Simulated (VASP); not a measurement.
# MnPt3 (Pm-3m) in VASP: notebook, part 2 of 2

VASP 6.6.1.

## 4. Single point, PBEsol, collinear spin, ferromagnetic start

INCAR

```
PREC     = Accurate       # precision mode
ENCUT    = 520            # plane-wave cutoff, eV
EDIFF    = 1E-6           # SCF threshold, eV
ISMEAR   = -1             # smearing method
SIGMA    = 0.1            # smearing width, eV
LREAL    = False          # projectors in reciprocal space
LASPH    = True           # aspherical terms in the spheres
NELM     = 150            # most SCF steps
ALGO     = Normal         # electronic algorithm
ISIF     = 2              # what is computed and relaxed
LWAVE    = False          # write WAVECAR
LCHARG   = True           # write CHGCAR
ISPIN    = 2              # spin polarisation
MAGMOM   = 2.47 0 0 0     # initial moments
LORBIT   = 11             # projections on sites
NUPDOWN  = 2.47           # fixed moment
LMAXMIX  = 4              # l up to which the mixer works
GGA      = PS             # functional
LELF     = True           # ELF
LVHAR    = True         
NBANDS   = 34             # bands
```

KPOINTS

```
Automatic mesh
0
Gamma
  8 8 8
```

POSCAR

```
MnPt3
1.0
    3.8970000000      0.0000000000      0.0000000000
    0.0000000000      3.8970000000      0.0000000000
    0.0000000000      0.0000000000      3.8970000000
Mn Pt
1 3
Direct
    0.0000000000      0.0000000000      0.0000000000
    0.0000000000      0.5000000000      0.5000000000
    0.5000000000      0.0000000000      0.5000000000
    0.5000000000      0.5000000000      0.0000000000
```

Potentials or basis: VASP PAW PBE potentials, release 64 (Mn_pv, Pt).

Launch:

```bash
$ cat potpaw_PBE.64/Mn_pv/POTCAR potpaw_PBE.64/Pt/POTCAR > POTCAR
$ mpirun -np 1 vasp_std > vasp.out
```

OUTCAR:

```text
PREC = Accurate
   ENCUT = 520
   EDIFF = 1E-6
   ISMEAR = -1
   LREAL = False
   LASPH = True
   NELM = 150
   ISIF = 2
   ISPIN = 2
   LORBIT = 11
   NUPDOWN = 2.47
   GGA = PS

 ion  position               nearest neighbor table
   1  0.000  0.000  0.000-   2 2.76   3 2.76   4 2.76   2 2.76   3 2.76   2 2.76   4 2.76   2 2.76
                             3 2.76   4 2.76   3 2.76   4 2.76
   2  0.000  0.500  0.500-   1 2.76   3 2.76   4 2.76   1 2.76   4 2.76   1 2.76   3 2.76   1 2.76
                             3 2.76   4 2.76   4 2.76   3 2.76
   3  0.500  0.000  0.500-   1 2.76   2 2.76   4 2.76   1 2.76   4 2.76   2 2.76   4 2.76   4 2.76
                             1 2.76   2 2.76   1 2.76   2 2.76
   4  0.500  0.500  0.000-   1 2.76   2 2.76   3 2.76   2 2.76   3 2.76   1 2.76   3 2.76   3 2.76
                             1 2.76   2 2.76   2 2.76   1 2.76

  LATTYP: Found a simple cubic cell.
 ALAT       =     3.8970000000

  Lattice vectors:

 A1 = (   3.8970000000,   0.0000000000,   0.0000000000)
 A2 = (   0.0000000000,   3.8970000000,   0.0000000000)
 A3 = (   0.0000000000,   0.0000000000,   3.8970000000)

Analysis of symmetry for initial positions (statically):
=====================================================================
 Subroutine PRICEL returns:
 Original cell was already a primitive cell.

 Routine SETGRP: Setting up the symmetry group for a
 simple cubic supercell.

 Subroutine GETGRP returns: Found 48 space group operations
 (whereof 48 operations were pure point group operations)
 out of a pool of 48 trial point group operations.

The static configuration has the point symmetry O_h .

Analysis of symmetry for dynamics (positions and initial velocities):
=====================================================================
 Subroutine PRICEL returns:
 Original cell was already a primitive cell.

 Routine SETGRP: Setting up the symmetry group for a
 simple cubic supercell.

 Subroutine GETGRP returns: Found 48 space group operations
 (whereof 48 operations were pure point group operations)
[... 171 lines left out ...]
 cond. band min:      10.1016588216   @ k =   0.2500   0.1250   0.0000
 fundamental gap:     -0.9701091199
 Fermi energy:        10.0928490570

 spin component 1

 k-point     1 :       0.0000    0.0000    0.0000
  band No.  band energies     occupation
      1     -39.1969      1.00000
      2     -39.1969      1.00000
      3     -39.1969      1.00000
      4       0.4962      1.00000
      5       3.3383      1.00000
      6       3.9669      1.00000
[... 853 lines left out ...]
     32      22.8174      0.00000
     33      23.4211      0.00000

 [... further k-points ...]

 spin component 2

 k-point     1 :       0.0000    0.0000    0.0000
  band No.  band energies     occupation
      1     -35.8090      1.00000
      2     -35.8090      1.00000
      3     -35.8090      1.00000
      4       0.5384      1.00000
      5       3.3372      1.00000
      6       4.1577      1.00000
[... 853 lines left out ...]
     32      23.3069      0.00000
     33      23.5438      0.00000

 [... further k-points ...]

 [bands above 33 left out]

------------------------ aborting loop because EDIFF is reached ----------------------------------------

  FORCE on cell =-STRESS in cart. coord.  units (eV):
  Direction    XX          YY          ZZ          XY          YZ          ZX
  --------------------------------------------------------------------------------------
  -------------------------------------------------------------------------------------
  Total       -2.3550969     -2.3550969     -2.3550969     -0.0000000     -0.0000000      0.0000000
  in kB      -63.7570397    -63.7570397    -63.7570397     -0.0000000     -0.0000000      0.0000000
  external PRESSURE =     -63.7570397 kB  Pullay stress =       0.0000000 kB

 VOLUME and BASIS-vectors are now :
 -----------------------------------------------------------------------------
  energy-cutoff  :      520.00
  volume of cell :       59.18
      direct lattice vectors                 reciprocal lattice vectors
     3.897000000  0.000000000  0.000000000     0.256607647  0.000000000  0.000000000
     0.000000000  3.897000000  0.000000000     0.000000000  0.256607647  0.000000000
     0.000000000  0.000000000  3.897000000     0.000000000  0.000000000  0.256607647

 POSITION                                       TOTAL-FORCE (eV/Angst)
 -----------------------------------------------------------------------------------
      0.00000      0.00000      0.00000         0.000000      0.000000      0.000000
      0.00000      1.94850      1.94850         0.000000      0.000000      0.000000
      1.94850      0.00000      1.94850         0.000000      0.000000      0.000000
      1.94850      1.94850      0.00000         0.000000      0.000000      0.000000
 -----------------------------------------------------------------------------------
    total drift:                                0.000000      0.000000     -0.000000

  FREE ENERGIE OF THE ION-ELECTRON SYSTEM (eV)
  ---------------------------------------------------
  free  energy   TOTEN  =       -31.4410765658 eV

  energy  without entropy=      -31.2570390367  energy(sigma->0) =      -31.34905780

 total charge

# of ion       s       p       d       tot
------------------------------------------
    1        0.293   6.252   4.961  11.506
    2        0.667   0.636   8.022   9.324
    3        0.667   0.636   8.022   9.324
    4        0.667   0.636   8.022   9.324
--------------------------------------------------
tot          2.294   8.159  29.025  39.478

 magnetization (x)

# of ion       s       p       d       tot
------------------------------------------
    1        0.013   0.026   3.154   3.194
    2       -0.019  -0.037  -0.216  -0.271
    3       -0.019  -0.037  -0.216  -0.271
    4       -0.019  -0.037  -0.216  -0.271
--------------------------------------------------
tot         -0.042  -0.085   2.506   2.379
```

OSZICAR:

```text
N       E                     dE             d eps       ncg     rms          rms(c)
DAV:   1     0.364490293240E+03    0.36449E+03   -0.21738E+04  4792   0.134E+03
DAV:   2    -0.171725496794E+02   -0.38166E+03   -0.35674E+03  4902   0.359E+02
DAV:   3    -0.343254316528E+02   -0.17153E+02   -0.16509E+02  5360   0.823E+01
DAV:   4    -0.345431491612E+02   -0.21772E+00   -0.21744E+00  5524   0.910E+00
DAV:   5    -0.345469202154E+02   -0.37711E-02   -0.37708E-02  5584   0.125E+00    0.265E+01
DAV:   6    -0.467096542043E+02   -0.12163E+02   -0.10498E+02  5002   0.595E+01    0.503E+01
DAV:   7    -0.312747467837E+02    0.15435E+02   -0.21013E+01  5356   0.714E+01    0.119E+01
DAV:   8    -0.313539672960E+02   -0.79221E-01   -0.20312E+00  5130   0.896E+00    0.439E+00
DAV:   9    -0.314284428070E+02   -0.74476E-01   -0.17394E-01  5362   0.289E+00    0.229E+00
DAV:  10    -0.314395552220E+02   -0.11112E-01   -0.50788E-02  6086   0.176E+00    0.933E-01
DAV:  11    -0.314406718692E+02   -0.11166E-02   -0.38119E-03  5270   0.528E-01    0.371E-01
DAV:  12    -0.314410904879E+02   -0.41862E-03   -0.74841E-04  5378   0.284E-01    0.101E-01
DAV:  13    -0.314410763508E+02    0.14137E-04   -0.99668E-05  5342   0.789E-02    0.309E-02
DAV:  14    -0.314410765658E+02   -0.21506E-06   -0.81285E-06  5470   0.214E-02
   1 F= -.31441077E+02 E0= -.31349058E+02  d E =-.184038E+00  mag=     2.4700
```

Run time: 3.3 min. Hardware: 1 thread of Oxide Virtual Turin-like, shared host; peak memory 0.22 GiB.

What came out:

| Quantity | Value |
| --- | --- |
| Free energy | -31.4411 eV |
| Pressure | -6.4 GPa |
| Net moment | 2.47 μB per cell |
| Site moments | Mn +3.19; Pt -0.27 μB |
| Valence electrons inside the program's atomic spheres | Mn 11.51; Pt 9.32 |

Caveat: the cell stands under tension; the PAW data sets were made with another functional, which shifts forces and pressure a little; spin-orbit coupling is left out, which moves the levels of the heavy elements; the total moment is fixed, so each spin has its own Fermi level and the state may be an excited one.

## 5. Single point, PBEsol, collinear spin, ferromagnetic start

INCAR

```
  ALGO = Normal
  EDIFF = 1E-7
  ENCUT = 520
  GGA = PS
  ISIF = 2
  ISMEAR = -1
  ISPIN = 2
  LASPH = True
  LCHARG = True
  LELF = True
  LMAXMIX = 4
  LORBIT = 11
  LREAL = False
  LVHAR = True
  LWAVE = False
  MAGMOM = 4.12 0 0 0
  NBANDS = 34
  NELM = 150
  NUPDOWN = 4.12
  PREC = Accurate
  SIGMA = 0.1
```

KPOINTS

```
k-points
0
Gamma
  8 8 8
```

POSCAR is that of step 4.

Launch:

```bash
$ cat potpaw_PBE.64/Mn_pv/POTCAR potpaw_PBE.64/Pt/POTCAR > POTCAR
$ mpirun -np 1 vasp_std > vasp.out
```

Run time: 3.9 min. Hardware: 1 thread of Oxide Virtual Turin-like, shared host; peak memory 0.22 GiB.

It converged, with:

```
Free energy                                           : -31.8956 eV
Pressure                                              : -4.7 GPa
Net moment                                            : 4.12 μB per cell
Site moments                                          : Mn +3.70; Pt +0.10 μB
Valence electrons inside the program's atomic spheres : Mn 11.49; Pt 9.34
```

Caveat: the cell stands under tension; the PAW data sets were made with another functional, which shifts forces and pressure a little; spin-orbit coupling is left out, which moves the levels of the heavy elements; the total moment is fixed, so each spin has its own Fermi level and the state may be an excited one.

## 6. Overview

| fixed moment (μB) | pressure (GPa) | moment (μB) |
| --- | --- | --- |
| 6.6 | 3.2 | 6.60 |
| 0.82 | -11.5 | 0.82 |
| 2.47 | -6.4 | 2.47 |
| 4.12 | -4.7 | 4.12 |

Alike in all rows: task single point; level PBEsol; potentials or basis VASP PAW PBE potentials, release 64 (Mn_pv, Pt); spin collinear, ferromagnetic start; cell as given; k mesh 8 × 8 × 8; cutoff (eV) 520; smearing fermi-dirac 0.1 eV.

Caveats: the PAW data sets were made with another functional, which shifts forces and pressure a little; spin-orbit coupling is left out, which moves the levels of the heavy elements; the total moment is fixed, so each spin has its own Fermi level and the state may be an excited one; the cell stands under tension (at least some runs); the cell stands under pressure (at least some runs).

Total energies depend on the potentials used, so only differences within one code and one set of settings carry meaning.
